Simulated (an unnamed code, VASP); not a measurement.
## Cross-check of CO2 between VASP and the unnamed code

One calculation is typed for both programs; each brings its own data sets. How far apart do they land? The cell is taken from a series of runs on this material, whose earlier steps may have relaxed, scaled, displaced or heated it; both programs get it as it stands.

Main program and level: unnamed code; plane waves, with VASP 6.6.1 beside it; RPBE.

### 1. Set-up

It takes space group I-42d (No. 122, tetragonal). The conventional cell has a = 4.038 Å, b = 4.038 Å, c = 6.036 Å, α = 90.00°, β = 90.00°, γ = 90.00°. C has 4 O at 1.41 Å nearest. Nearest to O lie 2 C at 1.41 Å. Farther neighbours and most contacts between anions are not listed.

### 2. The unnamed code: zone-centre phonons, RPBE

The unnamed code runs on its default PAW (the set named soft_2) files.

Second derivatives magnify differences that forces hide, and they need a tight electronic threshold.

Contents of input.yaml:

```yaml
crystal:
  lattice:
    - [-2.0191698015, 2.0191698015, 3.0181851423]
    - [2.0191698015, -2.0191698015, 3.0181851423]
    - [2.0191698015, 2.0191698015, -3.0181851423]
  atoms:
    - { symbol: C, position: [0.75, 0.25, 0.5] }
    - { symbol: C, position: [0.0, 0.0, 0.0] }
    - { symbol: O, position: [0.7161884434, 0.125, 0.0911884434] }
    - { symbol: O, position: [0.0338115566, 0.625, 0.9088115566] }
    - { symbol: O, position: [0.375, 0.2838115566, 0.4088115566] }
    - { symbol: O, position: [0.875, 0.9661884434, 0.5911884434] }
kpoints:
  mp_grid: { grid: [8, 8, 8] }
hamiltonian:
  xc: rpbe
scf:
  occupations: { method: fixed }
output:
  eigenvalues: true
phonons:
  method: dfpt
```

The run is started by

```console
dft run input.yaml --threads 8 --pin off --max-ram 14336MiB --backend cpu --events-out ev --progress --plain --runs-dir out
```

Numbers of over 12 decimals in the logs are rounded to 6 here.

Output:

```text
Engine: dft, x86_64-unknown-linux-gnu
Pseudopotentials: kind: paw
Pseudopotential: C, paw, valence charge 4, recommended cutoff 420 eV (normal), C.paw
Pseudopotential: O, paw, valence charge 6, recommended cutoff 420 eV (normal), O.paw
Functional definition: RPBE
  parameter kappa = 0.804
  parameter beta = 0.066725
  exchange = rpbe_x(kappa = kappa, mu = beta*pi^2/3)
  correlation = pbe_c(beta = beta)
Crystal: 6 atoms, lattice volume = 49.221 Å³
Basis set: ecut = 420 eV, 959 PW (Γ), exchange–correlation on 64×64×64 points (8 copies of the dense FFT grid, shifted against one another)
Bands: 22, of which v1, the nominal top of the filled ones, is band 16 counted from 1 (15 counted from 0)
Symmetry: 8 space group operations
k-points: 260 of 512 (irreducible under 1 space group operation, time reversal used)
Non-local potential: C, projectors of the file, l = 0: 2, l = 1: 2, l = 2: 1
Non-local potential: O, projectors of the file, l = 0: 2, l = 1: 2, l = 2: 1
PAW form: soft (Blöchl's): semilocal exchange-correlation on the pseudo side does not see the compensation charge
PAW frozen core: C, regenerated for the run's functional, and the local potential with it (the file was generated under x = pbe(κ = 0.804, μ = 0.219515), c = pbe(β = 0.066725))
PAW frozen core: O, regenerated for the run's functional, and the local potential with it (the file was generated under x = pbe(κ = 0.804, μ = 0.219515), c = pbe(β = 0.066725))
PAW one-centre angular grid: C, 110 points (default); XC on 64 Gauss nodes
PAW one-centre angular grid: O, 110 points (default); XC on 64 Gauss nodes
Initial density: superposition of atomic densities (neutral atoms: chi_scale 0, normalization atom), corrected by the library's trained network
Initial wavefunctions: pseudopotential atomic-orbital guess
Functional: x = rpbe, c = pbe(β = 0.066725)
SCF iter   1: F=—  HF=-2776.349454 eV  |F-HF|=—  |Δ(HF+E_count)|=         —  Δρ=8.75e-3  dr2=2.28e-2  ethr=1.77e-3  ⟨swp⟩=5.1  Hψ=21982  notcnv=0  defer=1038
preconditioner: auto → none  [insulator: Δε(μ)=7.760 eV  Ē_g=18.624 eV  n_scr=14 (ndim 8)  ℏωp=29.9 eV  f_vac=0.060  ε∞_Penn≈3.6]
SCF iter   2: F=—  HF=-2776.348937 eV  |F-HF|=—  |Δ(HF+E_count)|=   5.18e-4  Δρ=4.48e-3  dr2=3.57e-3  ethr=7.13e-5  ⟨swp⟩=2.0  Hψ=11131  notcnv=0  defer=1037
SCF iter   3: F=—  HF=-2776.349049 eV  |F-HF|=—  |Δ(HF+E_count)|=   1.12e-4  Δρ=1.97e-3  dr2=5.80e-4  ethr=1.12e-5  ⟨swp⟩=2.0  Hψ=8841  notcnv=0  defer=1039
SCF iter   4: F=—  HF=-2776.349580 eV  |F-HF|=—  |Δ(HF+E_count)|=   5.31e-4  Δρ=4.48e-4  dr2=3.16e-5  ethr=1.81e-6  ⟨swp⟩=2.0  Hψ=7877  notcnv=0  defer=1037
SCF iter   5: F=—  HF=-2776.349616 eV  |F-HF|=—  |Δ(HF+E_count)|=   3.60e-5  Δρ=5.62e-5  dr2=7.76e-7  ethr=9.87e-8  ⟨swp⟩=2.7  Hψ=10218  notcnv=0  defer=520
SCF iter   6: F=—  HF=-2776.349619 eV  |F-HF|=—  |Δ(HF+E_count)|=   2.46e-6  Δρ=8.99e-6  dr2=2.85e-8  ethr=2.42e-9  ⟨swp⟩=2.0  Hψ=9360  notcnv=0  defer=520
SCF iter   7: F=—  HF=-2776.349619 eV  |F-HF|=—  |Δ(HF+E_count)|=   1.43e-9  Δρ=1.66e-6  dr2=7.44e-10  ethr=8.89e-11  ⟨swp⟩=2.2  Hψ=8341  notcnv=0  defer=520
SCF iter   8: F=-2776.349619 eV  HF=-2776.349619 eV  |F-HF|=1.36e-11  |Δ(HF+E_count)|=  9.87e-11  Δρ=3.52e-7  dr2=3.51e-11  ethr=1.00e-12  ⟨swp⟩=12.9  Hψ=36220  notcnv=0
SCF 1 converged in 8 iterations: F = -2776.349619 eV  dr2 = 3.51e-11
  greatest PAW one-centre occupation: 0.867 electrons in one spin orbital (limit 2), on the O atom at site 3 (counted from 0), in its partial waves of l = 0
DFPT response loops at Γ: preconditioner auto → none (the input reference at scf.mixing.eps_inf says where Resta's filter doesn't serve); β = 0.50; Broyden in place of MSR1
SCF converged after 8 iterations
Free energy (F): -2776.349619 eV
Harris-Foulkes:  -2776.349619 eV  (|F-HF|=1.36e-11)
Internal energy: -2776.349619 eV  (E = F + TS)
E sigma→0 (E₀):  -2776.349619 eV
Fermi energy:    4.518687 eV
--- Per-component energies (eV) ---
  E_band       = -126.720858
  E_kinetic    = 879.508502
  E_local      = -1829.067530  (includes V_loc(G=0)·N_el)
  E_nonlocal   = 238.917786
  E_hartree    = 614.322818
  E_xc         = -388.837866
  E_vxc        = -491.402834  (∫ρ·V_xc dr)
  E_paw        = -838.722394  (= ΣΔE_a)
  E_vpaw       = -153.332306  (= ΣTr[D̂ρ^β])
  E_aug_tail   = 0.009914  (compensation charges beyond the density's cutoff)
  E_ewald      = -1452.367614
  E_core_change = -0.113234  (= ΣΔE_core)
  E_smearing   = -0.000000  (= −TS)
  E_closure    = 0.000000  (closes the sum)
  Σ components = -2776.349619   (vs F -2776.349619, Δ=0.00e0)
--- Band table (eV; the first three rows and the last of 260) ---
  k-point 0: bands = [... 12 lower, 3.4563, 3.6215, 3.6215, 4.0537, 12.2039, 13.1507, 13.4694, 13.4694, ... 2 higher]
  k-point 1: bands = [... 12 lower, 3.5078, 3.5201, 3.5969, 3.9653, 12.2511, 13.2765, 13.6341, 13.6994, ... 2 higher]
  k-point 2: bands = [... 12 lower, 3.3418, 3.3934, 3.8656, 3.9802, 12.3764, 13.2216, 14.0709, 14.2702, ... 2 higher]
  k-point 259: bands = [... 12 lower, 1.7360, 1.7360, 4.5187, 4.5187, 13.3919, 13.3919, 14.6782, 14.6782, ... 2 higher]
--- Phonons (Γ-DFPT): 5 representative perturbations + reference, on 260 of 512 k-points (Σ response iterations 18) ---
  k mesh reduced under 1 symmetry operation, with k and −k counted as one. Each operation leaves every solved perturbation unchanged. A smaller set is not used because it would not reduce the number of displacements times k-points to solve
  ASR residual: 1.923e-4 → 0.000e0 eV/Å²; symmetrization residual: 1.637e-6 eV/Å²
  ASR residual per site (eV/Å²): 1.92e-4 1.92e-4 1.49e-4 1.49e-4 1.49e-4 1.49e-4
  Γ frequencies (cm⁻¹): 0.00 0.00 0.00 322.81 322.81 508.64 598.35 641.46 743.39 743.39 750.91 797.61 834.58 834.58 998.05 998.05 1019.19 1039.75
  non-analytic LO–TO correction: not included (Born effective charges unavailable; polar crystals: no LO–TO splitting at Γ)
```

Elapsed: 17 s, on 8 threads of Intel Xeon Platinum 8488C (Sapphire Rapids), shared host; peak memory 1.2 GiB.

### 3. VASP: zone-centre phonons, RPBE

The same cell, functional and mesh now go to VASP, with its own data sets.

Lines of VASP's logs that name or quote its potential files are left out.

Contents of INCAR:

```
SYSTEM = CO2
PREC = Accurate
ENCUT = 600
EDIFF = 1E-08
NELM = 120
ISMEAR = 0
SIGMA = 0.01
LREAL = .FALSE.
ALGO = Normal
GGA = RP
NBANDS = 22
LORBIT = 11
LWAVE = .FALSE.
LCHARG = .FALSE.
ISIF = 2
IBRION = 8
LASPH = .TRUE.
GGA_COMPAT = .FALSE.
EFERMI = MIDGAP
KPAR = 2
```

Contents of POSCAR:

```
CO2
1.0
   -2.0191698015      2.0191698015      3.0181851423
    2.0191698015     -2.0191698015      3.0181851423
    2.0191698015      2.0191698015     -3.0181851423
C O
2 4
Direct
    0.7500000000      0.2500000000      0.5000000000
    0.0000000000      0.0000000000      0.0000000000
    0.7161884434      0.1250000000      0.0911884434
    0.0338115566      0.6250000000      0.9088115566
    0.3750000000      0.2838115566      0.4088115566
    0.8750000000      0.9661884434      0.5911884434
```

Contents of KPOINTS:

```
Automatic mesh
0
Gamma
8 8 8
0 0 0
```

Potentials, in the order of the species: C and O (PBE family, release 64).

The run is started by

```console
mpirun -np 2 vasp_std
```

Output:

```text
[banner, memory and clock lines left out]
running    2 mpi-ranks, on    1 nodes
 distrk:  each k-point on    1 cores,    2 groups
 distr:  one band on    1 cores,    1 groups

 POSCAR found type information on POSCAR C O
 POSCAR found :  2 types and       6 ions
|                                                                             |
|               ----> ADVICE to this user running VASP <----                  |
|                                                                             |
|     You enforced a specific xc type in the INCAR file but a different       |
|     [... a line on the potential file left out ...]
|     I HOPE YOU KNOW WHAT YOU ARE DOING!                                     |
|                                                                             |

 LDA part: xc-table for (Slater+PW92), standard interpolation
 POSCAR, INCAR and KPOINTS ok, starting setup
 FFT: planning ... GRIDC
 FFT: planning ... GRID_SOFT
 FFT: planning ... GRID
 WAVECAR not read
 entering main loop
       N       E                     dE             d eps       ncg     rms          rms(c)
DAV:   1     0.191565720208E+03    0.19157E+03   -0.20380E+04  2596   0.161E+03
DAV:   2    -0.348255047809E+02   -0.22639E+03   -0.21833E+03  3410   0.338E+02
DAV:   3    -0.438220320830E+02   -0.89965E+01   -0.89480E+01  3304   0.695E+01
DAV:   4    -0.439160152015E+02   -0.93983E-01   -0.93864E-01  3204   0.787E+00
DAV:   5    -0.439176138913E+02   -0.15987E-02   -0.15981E-02  3274   0.984E-01    0.130E+01
DAV:   6    -0.409664247165E+02    0.29512E+01   -0.89695E+00  3166   0.233E+01    0.532E+00
DAV:   7    -0.409859478436E+02   -0.19523E-01   -0.71569E-01  3094   0.639E+00    0.296E+00
DAV:   8    -0.409987590546E+02   -0.12811E-01   -0.83390E-02  3028   0.276E+00    0.510E-01
DAV:   9    -0.409980097445E+02    0.74931E-03   -0.18621E-02  3262   0.110E+00    0.194E-01
DAV:  10    -0.409985407157E+02   -0.53097E-03   -0.22932E-03  3178   0.397E-01    0.733E-02
DAV:  11    -0.409985424903E+02   -0.17745E-05   -0.34326E-04  3256   0.145E-01    0.200E-02
DAV:  12    -0.409985653545E+02   -0.22864E-04   -0.40750E-05  3088   0.535E-02    0.587E-03
DAV:  13    -0.409985659861E+02   -0.63167E-06   -0.40172E-06  3256   0.155E-02    0.361E-03
DAV:  14    -0.409985662536E+02   -0.26749E-06   -0.44994E-07  3244   0.594E-03    0.134E-03
DAV:  15    -0.409985663492E+02   -0.95594E-07   -0.49404E-08  3238   0.165E-03    0.645E-04
DAV:  16    -0.409985664292E+02   -0.79991E-07   -0.16212E-08  2204   0.102E-03    0.526E-05
DAV:  17    -0.409985664288E+02    0.46111E-09   -0.40014E-09  1718   0.477E-04
   1 F= -.40998566E+02 E0= -.40998566E+02  d E =0.000000E+00
 Linear response reoptimize wavefunctions to high precision
DAV:   1    -0.409985664140E+02    0.14767E-07   -0.41890E-10  1856   0.178E-04
DAV:   2    -0.409985664140E+02    0.26375E-10   -0.63660E-11  1586   0.546E-05
 Linear response DOF=           5
 Linear response progress:
  Degree of freedom:   1/  5
       N       E                     dE             d eps       ncg     rms          rms(c)
RMM:   1    -0.123362079494E+00   -0.12336E+00    0.18276E-01 32585   0.284E+00
RMM:   2    -0.107331490776E+00    0.16031E-01   -0.86458E-03 19761   0.748E-01    0.186E-01
RMM:   3    -0.106666435260E+00    0.66506E-03   -0.72645E-04 20429   0.158E-01    0.116E-01
RMM:   4    -0.106371458121E+00    0.29498E-03   -0.10984E-04 19721   0.901E-02    0.496E-02
RMM:   5    -0.106319413758E+00    0.52044E-04   -0.59053E-05 19411   0.645E-02    0.803E-03
RMM:   6    -0.106306895368E+00    0.12518E-04   -0.57343E-06 20277   0.140E-02    0.201E-03
RMM:   7    -0.106307011680E+00   -0.11631E-06   -0.82002E-07 20699   0.377E-03    0.841E-04
RMM:   8    -0.106306377501E+00    0.63418E-06   -0.13807E-08 19855   0.150E-03    0.227E-04
RMM:   9    -0.106306502341E+00   -0.12484E-06    0.20800E-08 20824   0.467E-04    0.692E-05
RMM:  10    -0.106306536546E+00   -0.34205E-07   -0.42479E-08 20360   0.202E-04    0.250E-05
RMM:  11    -0.106306563033E+00   -0.26487E-07   -0.19417E-08 20971   0.534E-05    0.670E-06
RMM:  12    -0.106306569453E+00   -0.64203E-08   -0.22250E-08 20393   0.325E-05    0.178E-06
 first order change of Fermi-energy   0.68565E-05
 force on displaced ion       1 direction 1 : -30.569  -0.001   0.000
 Linear response progress:
  Degree of freedom:   2/  5
       N       E                     dE             d eps       ncg     rms          rms(c)
RMM:   1    -0.115914953989E+00   -0.11591E+00    0.19847E-01 18414   0.273E+00
RMM:   2    -0.106553156912E+00    0.93618E-02   -0.73340E-03 11287   0.682E-01    0.187E-01
RMM:   3    -0.105696475927E+00    0.85668E-03   -0.98212E-04 11568   0.177E-01    0.113E-01
RMM:   4    -0.105318724727E+00    0.37775E-03   -0.14743E-04 11506   0.915E-02    0.483E-02
RMM:   5    -0.105214266831E+00    0.10446E-03   -0.60739E-05 11109   0.617E-02    0.933E-03
RMM:   6    -0.105204280726E+00    0.99861E-05   -0.35102E-06 11645   0.149E-02    0.173E-03
RMM:   7    -0.105202215802E+00    0.20649E-05   -0.56149E-07 11997   0.346E-03    0.881E-04
RMM:   8    -0.105201174761E+00    0.10410E-05    0.34487E-07 11381   0.162E-03    0.176E-04
RMM:   9    -0.105201279850E+00   -0.10509E-06    0.21774E-07 12156   0.501E-04    0.109E-04
RMM:  10    -0.105201330934E+00   -0.51084E-07   -0.17630E-08 11777   0.227E-04    0.118E-05
RMM:  11    -0.105201342826E+00   -0.11892E-07   -0.17527E-08 12201   0.485E-05    0.370E-06
RMM:  12    -0.105201346951E+00   -0.41250E-08   -0.31090E-08 12122   0.239E-05    0.124E-06
 first order change of Fermi-energy   0.17602E+01
 force on displaced ion       1 direction 3 :  -0.000   0.000 -32.033
 Linear response progress:
  Degree of freedom:   3/  5
       N       E                     dE             d eps       ncg     rms          rms(c)
RMM:   1    -0.378458382653E+00   -0.37846E+00    0.36499E-01 24385   0.409E+00
RMM:   2    -0.363137597700E+00    0.15321E-01   -0.12981E-02 18960   0.792E-01    0.317E-01
RMM:   3    -0.364348781004E+00   -0.12112E-02   -0.16315E-03 19647   0.243E-01    0.172E-01
RMM:   4    -0.366058216272E+00   -0.17094E-02   -0.57163E-04 19028   0.148E-01    0.555E-02
RMM:   5    -0.366538081249E+00   -0.47986E-03   -0.49104E-05 20725   0.455E-02    0.156E-02
RMM:   6    -0.366551747893E+00   -0.13667E-04   -0.16792E-06 20985   0.101E-02    0.444E-03
RMM:   7    -0.366542772576E+00    0.89753E-05    0.65670E-08 21105   0.419E-03    0.608E-04
RMM:   8    -0.366542815325E+00   -0.42749E-07   -0.99516E-09 21438   0.954E-04    0.147E-04
RMM:   9    -0.366543895836E+00   -0.10805E-05    0.32367E-09 21392   0.274E-04    0.510E-05
RMM:  10    -0.366544577603E+00   -0.68177E-06    0.22022E-09 21012   0.134E-04    0.102E-05
RMM:  11    -0.366544570713E+00    0.68896E-08    0.46542E-09 21335   0.464E-05    0.414E-06
 first order change of Fermi-energy  -0.20378E-04
 force on displaced ion       3 direction 1 : -27.810  -0.001  12.846
 Linear response progress:
  Degree of freedom:   4/  5
       N       E                     dE             d eps       ncg     rms          rms(c)
RMM:   1    -0.382903269451E+00   -0.38290E+00    0.20162E-01 14757   0.391E+00
RMM:   2    -0.362630036740E+00    0.20273E-01   -0.11490E-02 11283   0.723E-01    0.343E-01
RMM:   3    -0.362863906038E+00   -0.23387E-03   -0.47328E-03 11256   0.411E-01    0.139E-01
RMM:   4    -0.363610708343E+00   -0.74680E-03   -0.18164E-04 11225   0.858E-02    0.769E-02
RMM:   5    -0.364504813470E+00   -0.89411E-03   -0.10716E-04 10309   0.682E-02    0.132E-02
RMM:   6    -0.364522716840E+00   -0.17903E-04   -0.15989E-05 11669   0.142E-02    0.447E-03
RMM:   7    -0.364502306694E+00    0.20410E-04   -0.24368E-06 11463   0.569E-03    0.923E-04
RMM:   8    -0.364507956146E+00   -0.56495E-05    0.12938E-06 12021   0.161E-03    0.413E-04
RMM:   9    -0.364507131568E+00    0.82458E-06   -0.29415E-07 11786   0.592E-04    0.127E-04
RMM:  10    -0.364507081356E+00    0.50212E-07   -0.15688E-07 12062   0.304E-04    0.411E-05
RMM:  11    -0.364507316164E+00   -0.23481E-06    0.29300E-08 11622   0.114E-04    0.124E-05
RMM:  12    -0.364507482176E+00   -0.16601E-06    0.15464E-08 12190   0.504E-05    0.479E-06
RMM:  13    -0.364507483958E+00   -0.17819E-08    0.21468E-08 11750   0.366E-05    0.744E-07
 first order change of Fermi-energy   0.34749E+00
 force on displaced ion       3 direction 2 :  -0.000 -25.129  -0.000
 Linear response progress:
  Degree of freedom:   5/  5
       N       E                     dE             d eps       ncg     rms          rms(c)
RMM:   1    -0.379174267436E+00   -0.37917E+00    0.26322E-01 24367   0.395E+00
RMM:   2    -0.367039378178E+00    0.12135E-01   -0.12093E-02 19203   0.725E-01    0.275E-01
RMM:   3    -0.368561852714E+00   -0.15225E-02   -0.11743E-03 19530   0.213E-01    0.152E-01
RMM:   4    -0.370510125886E+00   -0.19483E-02   -0.47902E-04 18503   0.140E-01    0.442E-02
RMM:   5    -0.370972023584E+00   -0.46190E-03   -0.35238E-05 20481   0.395E-02    0.122E-02
RMM:   6    -0.370977378098E+00   -0.53545E-05   -0.22310E-06 20344   0.109E-02    0.180E-03
RMM:   7    -0.370981707969E+00   -0.43299E-05   -0.43766E-08 20885   0.214E-03    0.572E-04
RMM:   8    -0.370983125865E+00   -0.14179E-05    0.59654E-09 21088   0.847E-04    0.172E-04
RMM:   9    -0.370982601772E+00    0.52409E-06    0.62668E-09 21135   0.310E-04    0.539E-05
RMM:  10    -0.370983162706E+00   -0.56093E-06   -0.45396E-09 20103   0.152E-04    0.119E-05
RMM:  11    -0.370983279506E+00   -0.11680E-06   -0.55983E-09 21280   0.476E-05    0.609E-06
RMM:  12    -0.370983241134E+00    0.38371E-07    0.61222E-09 20709   0.296E-05    0.112E-06
RMM:  13    -0.370983247048E+00   -0.59135E-08    0.14039E-08 19450   0.205E-05    0.375E-07
 first order change of Fermi-energy   0.23411E-04
 force on displaced ion       3 direction 3 :  12.843   0.002 -20.192
 Linear response finished
```

[end of part 1 of 2]

[Lines on the potential files, build, host, timing and source positions are cut from VASP's logs without a mark.]

[Logs are printed without paths, hosts, clocks, repeated set-up lines and the standing remarks that a program may print on its own settings, such as how far it seeks lower states.]

[Hosts, paths, dates, database ids (printed as entryN), source tags and the programs' standing remarks are cut or masked in the printed files.]

[VASP runs that did not converge can be left out without a line of their own.]
